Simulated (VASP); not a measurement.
# Band-edge properties of Rb2O, part 6 of 10

Aim: the gap of Rb2O, the masses at its band edges and their response to strain. The start is a computed cell from the Materials Project.

VASP 6.6.1, plane waves and PAW; the level of theory is named at each step.

So far, least gap on mesh and path (eV): step 3 (bands on a dense mesh, LDA) 0.357; step 5 (bands with spin-orbit coupling, LDA, spin-orbit coupling) 0.355; step 8 (bands on the mesh of the strain series, LDA) 0.356; step 10 (bands of the strained cell, strain hydrostatic -0.5 %, LDA) 0.369.

## (11) Strained cell, atoms relaxed, strain hydrostatic 0.5 %

Level of this step: LDA; plane waves and PAW (Rb_sv, O) (VASP).

The input, INCAR:

```
SYSTEM = Rb2O
PREC = Accurate
ENCUT = 520
EDIFF = 1E-06
NELM = 100
ISMEAR = 0
SIGMA = 0.02
LREAL = .FALSE.
ALGO = Normal
GGA = CA
NBANDS = 18
LORBIT = 11
LWAVE = .FALSE.
LCHARG = .FALSE.
KPAR = 4
IBRION = 2
NSW = 30
ISIF = 2
EDIFFG = -0.003
```

The input, POSCAR:

```
Rb2O
1.0
    2.1733004209      1.2547555831      5.9686829400
   -2.1733004209      1.2547555831      5.9686829400
    0.0000000000     -2.5095111662      5.9686829400
Rb O
2 1
Direct
    0.2671446482      0.2671446482      0.2671446482
    0.7328553518      0.7328553518      0.7328553518
    0.0000000000      0.0000000000      0.0000000000
```

The input, KPOINTS:

```
Automatic mesh
0
Gamma
8 8 8
0 0 0
```

PAW data sets: Rb_sv and O (LDA family, release 64).

The run is started by

```
$ mpirun -np 4 vasp_std
```

The program printed:

```text
[... set-up lines as in an earlier step ...]
 entering main loop
       N       E                     dE             d eps       ncg     rms          rms(c)
DAV:   1     0.132706942458E+03    0.13271E+03   -0.10815E+04  2340   0.115E+03
DAV:   2    -0.684108789933E+01   -0.13955E+03   -0.13691E+03  3160   0.231E+02
DAV:   3    -0.163856447211E+02   -0.95446E+01   -0.95250E+01  3430   0.605E+01
DAV:   4    -0.165520610032E+02   -0.16642E+00   -0.16632E+00  3304   0.687E+00
[...]
DAV:  15    -0.108124019281E+02    0.54804E-04   -0.40547E-04  2544   0.624E-02    0.243E-03
DAV:  16    -0.108124029404E+02   -0.10123E-05   -0.10254E-05  2804   0.147E-02    0.370E-03
DAV:  17    -0.108124028399E+02    0.10051E-06   -0.63688E-07  1558   0.375E-03
   1 F= -.10812403E+02 E0= -.10812403E+02  d E =-.108124E+02
[...]
2 F= -.10812600E+02 E0= -.10812600E+02  d E =-.197291E-03
[...]
3 F= -.10813003E+02 E0= -.10813003E+02  d E =-.600115E-03
[...]
4 F= -.10812961E+02 E0= -.10812961E+02  d E =-.558081E-03
[...]
5 F= -.10813124E+02 E0= -.10813124E+02  d E =-.720985E-03
[...]
reached required accuracy - stopping structural energy minimisation
```

It took 77 s on 4 MPI ranks of Intel Xeon 6975P-C (Granite Rapids), shared host; peak memory 1.3 GiB.

Parts of OUTCAR (step 11):

```text
  Total       -1.2921076     -1.2921076     -0.4585855      0.0000000      0.0000000      0.0000000
  in kB      -21.1982792    -21.1982792     -7.5235397      0.0000000      0.0000000      0.0000000
  external PRESSURE =     -16.6400327 kB  Pullay stress =       0.0000000 kB

 POSITION                                       TOTAL-FORCE (eV/Angst)
 -----------------------------------------------------------------------------------
      0.00000      0.00000      4.79868         0.000000      0.000000      0.000888
      0.00000      0.00000     13.10737         0.000000     -0.000000     -0.000888
      0.00000      0.00000      0.00000         0.000000      0.000000      0.000000
 -----------------------------------------------------------------------------------
    total drift:                                0.000000      0.000000      0.000000

  FREE ENERGIE OF THE ION-ELECTRON SYSTEM (eV)
  ---------------------------------------------------
  free  energy   TOTEN  =       -10.8131238247 eV

  energy  without entropy=      -10.8131238247  energy(sigma->0) =      -10.81312382

[... 2 parts as in an earlier step ...]

[... 2 further parts left out ...]
[key lines of the parts left out:]
E-fermi :   0.1389
```

The steps of the relaxation:

| step | energy less that of the first step (eV) | largest force (eV/Å) |
| --- | --- | --- |
| 1 | 0.0000 | 0.0469 |
| 2 | -0.0002 | 0.0403 |
| 3 | -0.0006 | 0.0189 |
| 4 | -0.0006 | 0.0229 |
| 5 | -0.0007 | 0.0009 |

The atoms that moved most (Å):

| atom | dx | dy | dz | length |
| --- | --- | --- | --- | --- |
| Rb2 | 0.000 | 0.000 | -0.015 | 0.015 |
| Rb1 | 0.000 | 0.000 | 0.015 | 0.015 |

The relaxed structure:

```cif
data_structure
_symmetry_space_group_name_H-M 'P 1'
_symmetry_Int_Tables_number 1
_cell_length_a 6.4748
_cell_length_b 6.4748
_cell_length_c 6.4748
_cell_angle_alpha 39.225
_cell_angle_beta 39.225
_cell_angle_gamma 39.225
_cell_volume 97.66
loop_
_atom_site_label
_atom_site_type_symbol
_atom_site_fract_x
_atom_site_fract_y
_atom_site_fract_z
_atom_site_occupancy
Rb1 Rb 0.26799 0.26799 0.26799 1
Rb2 Rb 0.73201 0.73201 0.73201 1
O3 O 0.00000 0.00000 0.00000 1
```

The relaxation ends 0.2 meV an atom lower, with a largest force of 8.9e-4 eV/Å.

## (12) Bands of the strained cell, strain hydrostatic 0.5 %

Edit INCAR of step 11 so:

```diff
@@ -10,3 +10,3 @@
 GGA = CA
-NBANDS = 18
+NBANDS = 25
 LORBIT = 11
@@ -15,5 +15,2 @@
 KPAR = 4
-IBRION = 2
-NSW = 30
 ISIF = 2
-EDIFFG = -0.003
```

The input, POSCAR:

```
Rb2O
1.0
    2.1733004209      1.2547555831      5.9686829400
   -2.1733004209      1.2547555831      5.9686829400
    0.0000000000     -2.5095111662      5.9686829400
Rb O
2 1
Direct
    0.2679920745      0.2679920745      0.2679920745
    0.7320079255      0.7320079255      0.7320079255
    0.0000000000      0.0000000000      0.0000000000
```

KPOINTS is that of step 11.

The input, KPOINTS_OPT:

```
Line mode
16
Line-mode
Reciprocal
  0.00000000   0.00000000   0.00000000 GAMMA
  0.50000000   0.00000000   0.00000000 L

  0.50000000   0.00000000   0.00000000 L
  0.50000000   0.19612919  -0.19612919 B1

  0.80387081   0.50000000   0.19612919 B
  0.50000000   0.50000000   0.50000000 Z

  0.50000000   0.50000000   0.50000000 Z
  0.00000000   0.00000000   0.00000000 GAMMA

  0.00000000   0.00000000   0.00000000 GAMMA
  0.34806460   0.00000000  -0.34806460 X

  0.65193540   0.34806460   0.00000000 Q
  0.50000000   0.50000000   0.00000000 F

  0.50000000   0.50000000   0.00000000 F
  0.65193540   0.65193540   0.19612919 P1

  0.65193540   0.65193540   0.19612919 P1
  0.50000000   0.50000000   0.50000000 Z

  0.50000000   0.00000000   0.00000000 L
  0.80387081   0.34806460   0.34806460 P
```

The run is started by

```
$ mpirun -np 4 vasp_std
```

The program printed:

```text
[... set-up lines as in an earlier step ...]
 entering main loop
       N       E                     dE             d eps       ncg     rms          rms(c)
DAV:   1     0.117359385220E+03    0.11736E+03   -0.10308E+04  3250   0.825E+02
DAV:   2    -0.965320701942E+01   -0.12701E+03   -0.12117E+03  4591   0.187E+02
DAV:   3    -0.164562382421E+02   -0.68030E+01   -0.67718E+01  4468   0.401E+01
DAV:   4    -0.165764172009E+02   -0.12018E+00   -0.12009E+00  4634   0.407E+00
[...]
DAV:  15    -0.108131235130E+02    0.83155E-04   -0.37275E-04  4006   0.508E-02    0.853E-03
DAV:  16    -0.108131246248E+02   -0.11118E-05   -0.11245E-05  3627   0.133E-02    0.626E-03
DAV:  17    -0.108131242158E+02    0.40902E-06   -0.76137E-07  2274   0.263E-03
   1 F= -.10813124E+02 E0= -.10813124E+02  d E =-.426206E-35
 Start KPOINTS_OPT (optional k-point list driver)
k-point batch [1-65\144]
       N       E                     dE             ncg
DAV:   1    -0.910013649676E+04   -0.36133E+05     3250
DAV:   2    -0.164240783844E+05   -0.73239E+04     4249
DAV:   3    -0.169679776536E+05   -0.54390E+03     4885
DAV:   4    -0.169788538428E+05   -0.10876E+02     4366
DAV:   5    -0.169789977057E+05   -0.14386E+00     4514
DAV:   6    -0.169790001298E+05   -0.24240E-02     4351
DAV:   7    -0.169790001556E+05   -0.25798E-04     3961
DAV:   8    -0.169790001559E+05   -0.26450E-06     2707
[...]
k-point batch [131-144\144]
       N       E                     dE             ncg
DAV:   1     0.312838955481E+05   -0.11766E+05      700
DAV:   2     0.297318061902E+05   -0.15521E+04      961
DAV:   3     0.296194305633E+05   -0.11238E+03      990
DAV:   4     0.296166520968E+05   -0.27785E+01      984
DAV:   5     0.296165976485E+05   -0.54448E-01      967
DAV:   6     0.296165958258E+05   -0.18226E-02     1080
DAV:   7     0.296165958205E+05   -0.53448E-05      839
DAV:   8     0.296165958204E+05   -0.77292E-07      680
```

Wall time 81 s (4 MPI ranks); peak memory 1.5 GiB.

Parts of OUTCAR (step 12):

```text
  Total       -1.2785494     -1.2785494     -0.4409150      0.0000000      0.0000000      0.0000000
  in kB      -20.9758427    -20.9758427     -7.2336383      0.0000000      0.0000000      0.0000000
  external PRESSURE =     -16.3951079 kB  Pullay stress =       0.0000000 kB

 POSITION                                       TOTAL-FORCE (eV/Angst)
 -----------------------------------------------------------------------------------
      0.00000      0.00000      4.79868         0.000000      0.000000      0.001214
      0.00000      0.00000     13.10737         0.000000     -0.000000     -0.001214
      0.00000      0.00000      0.00000         0.000000     -0.000000     -0.000000
 -----------------------------------------------------------------------------------
    total drift:                               -0.000000     -0.000000      0.000000

  FREE ENERGIE OF THE ION-ELECTRON SYSTEM (eV)
  ---------------------------------------------------
  free  energy   TOTEN  =       -10.8131242158 eV

  energy  without entropy=      -10.8131242158  energy(sigma->0) =      -10.81312422

[... 2 parts as in an earlier step ...]

[... 1 further part left out ...]
[key lines of the parts left out:]
E-fermi :   0.1569
```

Electronic bands along the path, in eV, zero at the valence-band top; v1 is the highest filled band, c1 the lowest empty one:

| point | v3 | v2 | v1 | c1 | c2 | c3 | c4 |
| --- | --- | --- | --- | --- | --- | --- | --- |
| Γ | -0.81 | -0.48 | -0.48 | 0.35 | 4.52 | 5.55 | 5.55 |
| 0.53 of the way | -0.67 | -0.40 | -0.28 | 1.54 | 4.40 | 4.72 | 5.89 |
| L | -0.54 | -0.13 | -0.04 | 2.67 | 3.31 | 4.47 | 5.79 |
| 0.47 of the way | -0.38 | -0.17 | -0.10 | 2.74 | 3.35 | 4.73 | 5.00 |
| B1 | -0.30 | -0.23 | -0.12 | 2.96 | 3.56 | 3.76 | 5.28 |
| jump to B | -0.30 | -0.23 | -0.12 | 2.96 | 3.56 | 3.76 | 5.28 |
| 0.53 of the way | -0.69 | -0.44 | -0.26 | 2.02 | 4.17 | 4.41 | 5.02 |
| Z | -0.99 | -0.46 | -0.46 | 1.84 | 3.26 | 5.13 | 6.18 |
| 0.53 of the way | -0.91 | -0.47 | -0.47 | 0.87 | 4.26 | 5.67 | 5.79 |
| Γ | -0.81 | -0.48 | -0.48 | 0.35 | 4.52 | 5.55 | 5.55 |
| 0.47 of the way | -0.60 | -0.52 | -0.21 | 1.64 | 4.42 | 4.81 | 5.21 |
| X | -0.28 | -0.22 | -0.13 | 2.94 | 3.53 | 3.83 | 5.34 |
| jump to Q | -0.28 | -0.22 | -0.13 | 2.94 | 3.53 | 3.83 | 5.34 |
| 0.47 of the way | -0.55 | -0.18 | -0.04 | 2.77 | 3.50 | 3.80 | 5.62 |
| F | -0.71 | -0.14 | 0.00 | 2.59 | 3.39 | 3.92 | 5.79 |
| 0.53 of the way | -0.69 | -0.14 | -0.01 | 2.58 | 3.40 | 3.96 | 5.74 |
| P1 | -0.66 | -0.15 | -0.02 | 2.56 | 3.42 | 4.05 | 5.64 |
| 0.47 of the way | -0.74 | -0.35 | -0.30 | 2.00 | 4.07 | 4.51 | 5.03 |
| Z | -0.99 | -0.46 | -0.46 | 1.84 | 3.26 | 5.13 | 6.18 |
| jump to L | -0.54 | -0.13 | -0.04 | 2.67 | 3.31 | 4.47 | 5.79 |
| 0.47 of the way | -0.57 | -0.14 | -0.04 | 2.63 | 3.34 | 4.34 | 5.66 |
| P | -0.66 | -0.15 | -0.02 | 2.56 | 3.42 | 4.05 | 5.64 |

Of the projections kept (Rb, O), the largest for each band there; the rest of the weight can lie on other orbitals:

| point | v3 | v2 | v1 | c1 | c2 | c3 | c4 |
| --- | --- | --- | --- | --- | --- | --- | --- |
| Γ | O 0.93 | O 0.92 | O 0.92 | Rb 0.84 | O 0.59 | Rb 1.00 | Rb 1.00 |
| L | O 0.91 | O 0.91 | O 0.91 | Rb 0.79 | Rb 0.97 | Rb 0.99 | Rb 0.58 |
| B1 | O 0.91 | O 0.90 | O 0.92 | Rb 0.94 | Rb 0.91 | Rb 0.70 | Rb 0.93 |
| B | O 0.91 | O 0.90 | O 0.92 | Rb 0.94 | Rb 0.91 | Rb 0.70 | Rb 0.93 |
| Z | O 0.89 | O 0.92 | O 0.92 | O 0.63 | Rb 0.76 | Rb 0.72 | Rb 1.00 |
| Γ | O 0.93 | O 0.92 | O 0.92 | Rb 0.84 | O 0.59 | Rb 1.00 | Rb 1.00 |

The electronic bands as a text plot (rows in eV, shown from -1.0 to 6.3 only; labels by their first letter):

```
    6.2 |   + ++   ++++++++   ++++ +        +++      +++   +++ ++
    5.9 |   ++++++           +    +            ++++++
    5.6 |+++      +               ++++++        +++  ++   +   +++
    5.3 |  +       +  ++++  +   ++      +++   ++       +     +
    5.0 |   +       ++    +    +         + +++          ++  +
    4.7 |    +     ++      + ++      +    +             +  +
    4.4 |++++++++++  +    + +      ++ ++++++++         + ++   ++
    4.1 |      +      +  ++++     +         + +    ++++  ++     +
    3.7 |              +++   +   +           + ++++    ++
    3.4 |       ++++++++      +++             ++ ++++++    ++ +++
    3.1 |                                                    +
    2.8 |          ++++++                     ++++
    2.5 |       +++      +                  ++    +++++       +++
    2.2 |      +          ++                           ++
    1.9 |     +             +++++         ++             +++++
    1.6 |    +
    1.3 |   +                    +      ++
    1.0 |                         +
    0.7 | ++                       +   +
    0.4 |+                          +++
    0.1 |        **                              ******       ***
   -0.2 |   *****************           *******************   ***
   -0.5 |***********    ********************    ***  ***  *******
   -0.8 |****               ************           **   ******
         Γ       L    B|B       Z    Γ        X|Q  F P      Z|L P
```

The path shows an indirect gap of 0.35 eV (valence top at F, conduction bottom at Γ). The least direct gap is 0.83 eV.

## (13) Strained cell, atoms relaxed, strain along x -0.5 %

Edit INCAR of step 12 so:

```diff
@@ -10,3 +10,3 @@
 GGA = CA
-NBANDS = 25
+NBANDS = 18
 LORBIT = 11
@@ -15,2 +15,5 @@
 KPAR = 4
+IBRION = 2
+NSW = 30
 ISIF = 2
+EDIFFG = -0.003
```

The input, POSCAR:

```
Rb2O
1.0
    2.1516755411      1.2485130180      5.9389880000
   -2.1516755411      1.2485130180      5.9389880000
    0.0000000000     -2.4970260360      5.9389880000
Rb O
2 1
Direct
    0.2671446482      0.2671446482      0.2671446482
    0.7328553518      0.7328553518      0.7328553518
    0.0000000000      0.0000000000      0.0000000000
```

KPOINTS is that of step 12.

The run is started by

```
$ mpirun -np 4 vasp_std
```

The program printed:

```text
[... set-up lines as in an earlier step ...]
 entering main loop
       N       E                     dE             d eps       ncg     rms          rms(c)
DAV:   1     0.132408869175E+03    0.13241E+03   -0.10753E+04  5400   0.115E+03
DAV:   2    -0.732880633067E+01   -0.13974E+03   -0.13551E+03  7484   0.232E+02
DAV:   3    -0.164176787975E+02   -0.90889E+01   -0.90708E+01  7596   0.594E+01
DAV:   4    -0.165852046980E+02   -0.16753E+00   -0.16744E+00  7916   0.672E+00
[...]
DAV:  15    -0.108330439069E+02    0.66594E-04   -0.50417E-04  5874   0.707E-02    0.243E-03
DAV:  16    -0.108330450415E+02   -0.11347E-05   -0.11834E-05  6470   0.164E-02    0.326E-03
DAV:  17    -0.108330449812E+02    0.60374E-07   -0.61604E-07  3804   0.382E-03
   1 F= -.10833045E+02 E0= -.10833045E+02  d E =-.108330E+02
[...]
2 F= -.10833068E+02 E0= -.10833068E+02  d E =-.234217E-04
[...]
3 F= -.10833115E+02 E0= -.10833115E+02  d E =-.699592E-04
[...]
4 F= -.10833102E+02 E0= -.10833102E+02  d E =-.565970E-04
[...]
5 F= -.10833127E+02 E0= -.10833127E+02  d E =-.817211E-04
[...]
reached required accuracy - stopping structural energy minimisation
```

Wall time 2.6 min (4 MPI ranks); peak memory 1.7 GiB; 9.5 min of CPU time.

From OUTCAR (step 13):

```text
  Total       -1.1153339     -1.1731601     -0.4562081      0.0000000     -0.0025441      0.0000000
  in kB      -18.6673181    -19.6351543     -7.6355441      0.0000000     -0.0425800      0.0000000
  external PRESSURE =     -15.3126721 kB  Pullay stress =       0.0000000 kB

 POSITION                                       TOTAL-FORCE (eV/Angst)
 -----------------------------------------------------------------------------------
      0.00000      0.00000      4.75465        -0.000000      0.000062      0.000240
      0.00000     -0.00000     13.06232        -0.000000     -0.000062     -0.000240
      0.00000     -0.00000      0.00000         0.000000     -0.000000     -0.000000
 -----------------------------------------------------------------------------------
    total drift:                                0.000000     -0.000000      0.000000

  FREE ENERGIE OF THE ION-ELECTRON SYSTEM (eV)
  ---------------------------------------------------
  free  energy   TOTEN  =       -10.8331267023 eV

  energy  without entropy=      -10.8331267023  energy(sigma->0) =      -10.83312670

[... 1 part as in an earlier step ...]

[... 3 further parts left out ...]
[key lines of the parts left out:]
E-fermi :   0.1416
```

The run keeps the 4 symmetry operations of its start, so it cannot find a distortion of lower symmetry.

Relaxation path:

| step | energy less that of the first step (eV) | largest force (eV/Å) |
| --- | --- | --- |
| 1 | 0.0000 | 0.0162 |
| 2 | 0.0000 | 0.0137 |
| 3 | -0.0001 | 0.0063 |
| 4 | -0.0001 | 0.0091 |
| 5 | -0.0001 | 0.0002 |

The relaxed structure:

```
Rb O
1.0
     2.15168    1.24851    5.93899
    -2.15168    1.24851    5.93899
     0.00000   -2.49703    5.93899
Rb O
2 1
Direct
  0.26686 0.26686 0.26686
  0.73314 0.73314 0.73314
  0.00000 0.00000 0.00000
```

First to last step the energy falls by 0.000 eV; the largest move, 0.005 Å, is that of Rb1 and 1 other atom alike.

## (14) Bands of the strained cell, strain along x -0.5 %

Edit INCAR of step 13 so:

```diff
@@ -10,3 +10,3 @@
 GGA = CA
-NBANDS = 18
+NBANDS = 25
 LORBIT = 11
@@ -15,5 +15,2 @@
 KPAR = 4
-IBRION = 2
-NSW = 30
 ISIF = 2
-EDIFFG = -0.003
```

The input, POSCAR:

```
Rb2O
1.0
    2.1516755411      1.2485130180      5.9389880000
   -2.1516755411      1.2485130180      5.9389880000
    0.0000000000     -2.4970260360      5.9389880000
Rb O
2 1
Direct
    0.2668611763      0.2668611763      0.2668593293
    0.7331388237      0.7331388237      0.7331406707
    0.0000000000      0.0000000000      0.0000000000
```

KPOINTS is that of step 13.

The input, KPOINTS_OPT:

```
Line mode
16
Line-mode
Reciprocal
  0.00000000   0.00000000   0.00000000 GAMMA
  0.50000000   0.50000000   1.00000000 Y

  0.50000000   0.50000000   1.00000000 Y
  0.69612919   0.69612919   1.10774161 F

  0.69612919   0.69612919   1.10774161 F
  0.00000000   0.00000000   0.50000000 L

  0.00000000   0.00000000   0.50000000 L
  0.19666656  -0.19666656   0.50000000 I

 -0.19666656  -0.80333344  -0.50000000 I1
 -0.50000000  -0.50000000  -0.50000000 Z

 -0.50000000  -0.50000000  -0.50000000 Z
 -0.69612919  -0.69612919  -0.10774161 F1

  0.50000000   0.50000000   1.00000000 Y
  0.60916064   0.39083936   1.00000000 X1

  0.39083936  -0.39083936   0.00000000 X
  0.00000000   0.00000000   0.00000000 GAMMA

  0.00000000   0.00000000   0.00000000 GAMMA
  0.50000000   0.00000000   0.50000000 N

  0.00000000  -0.50000000   0.00000000 M
  0.00000000   0.00000000   0.00000000 GAMMA
```

The run is started by

```
$ mpirun -np 4 vasp_std
```

The program printed:

```text
[... set-up lines as in an earlier step ...]
 entering main loop
       N       E                     dE             d eps       ncg     rms          rms(c)
DAV:   1     0.117471526694E+03    0.11747E+03   -0.10314E+04  7500   0.828E+02
DAV:   2    -0.953200889271E+01   -0.12700E+03   -0.12147E+03 10589   0.187E+02
DAV:   3    -0.164627251151E+02   -0.69307E+01   -0.68972E+01 10468   0.400E+01
DAV:   4    -0.165787540856E+02   -0.11603E+00   -0.11595E+00 10593   0.405E+00
[...]
DAV:  15    -0.108331260196E+02    0.54472E-04   -0.25854E-04  9185   0.432E-02    0.530E-03
DAV:  16    -0.108331271535E+02   -0.11339E-05   -0.72423E-06  8390   0.113E-02    0.515E-03
DAV:  17    -0.108331266051E+02    0.54841E-06   -0.15254E-06  4951   0.316E-03
   1 F= -.10833127E+02 E0= -.10833127E+02  d E =-.288152E-27
 Start KPOINTS_OPT (optional k-point list driver)
k-point batch [1-150\160]
       N       E                     dE             ncg
DAV:   1    -0.210842978596E+05   -0.10553E+06     7500
DAV:   2    -0.376936428068E+05   -0.16609E+05     9958
DAV:   3    -0.388729843925E+05   -0.11793E+04    10961
DAV:   4    -0.389014365728E+05   -0.28452E+02    10383
DAV:   5    -0.389019448524E+05   -0.50828E+00    10573
DAV:   6    -0.389019534128E+05   -0.85603E-02    10828
DAV:   7    -0.389019534597E+05   -0.46947E-04     9202
DAV:   8    -0.389019534603E+05   -0.57733E-06     6658
k-point batch [151-160\160]
       N       E                     dE             ncg
DAV:   1     0.811652896749E+05   -0.29368E+04      500
DAV:   2     0.800048465691E+05   -0.11604E+04      649
DAV:   3     0.799277755188E+05   -0.77071E+02      718
DAV:   4     0.799258348805E+05   -0.19406E+01      696
DAV:   5     0.799257807503E+05   -0.54130E-01      696
DAV:   6     0.799257802426E+05   -0.50764E-03      672
DAV:   7     0.799257802364E+05   -0.61917E-05      584
DAV:   8     0.799257802364E+05   -0.31723E-07      432
```

Run time: 2.9 min. Hardware: 4 MPI ranks; peak memory 2.4 GiB.

Parts of OUTCAR (step 14):

```text
  Total       -1.1039406     -1.1617479     -0.4439054      0.0000000     -0.0025878      0.0000000
  in kB      -18.4766280    -19.4441479     -7.4296349      0.0000000     -0.0433117      0.0000000
  external PRESSURE =     -15.1168036 kB  Pullay stress =       0.0000000 kB

 POSITION                                       TOTAL-FORCE (eV/Angst)
 -----------------------------------------------------------------------------------
      0.00000      0.00000      4.75465         0.000000      0.000069      0.000634
      0.00000     -0.00000     13.06232         0.000000     -0.000069     -0.000634
      0.00000      0.00000      0.00000         0.000000      0.000000      0.000000
 -----------------------------------------------------------------------------------
    total drift:                               -0.000000      0.000000     -0.000000

  FREE ENERGIE OF THE ION-ELECTRON SYSTEM (eV)
  ---------------------------------------------------
  free  energy   TOTEN  =       -10.8331266051 eV

  energy  without entropy=      -10.8331266051  energy(sigma->0) =      -10.83312661

[... 1 part as in an earlier step ...]

[... 2 further parts left out ...]
[key lines of the parts left out:]
E-fermi :   0.1861
```

The path was typed for another setting of this lattice: F, F1, X, X1 and Y lie outside the first zone, so these labels don't mark the standard points and true extrema may be missed.

[end of part 6 of 10]

[Lines on the potential files, build, host, timing and source positions are cut from VASP's logs without a mark.]

[Logs are printed without paths, hosts, clocks, repeated set-up lines and the standing remarks that a program may print on its own settings, such as how far it seeks lower states.]

[Hosts, paths, dates, database ids (printed as entryN), source tags and the programs' standing remarks are cut or masked in the printed files.]

[In band tables of VASP the shares of atoms and orbitals are scaled to a sum of 1 inside the atoms' spheres.]
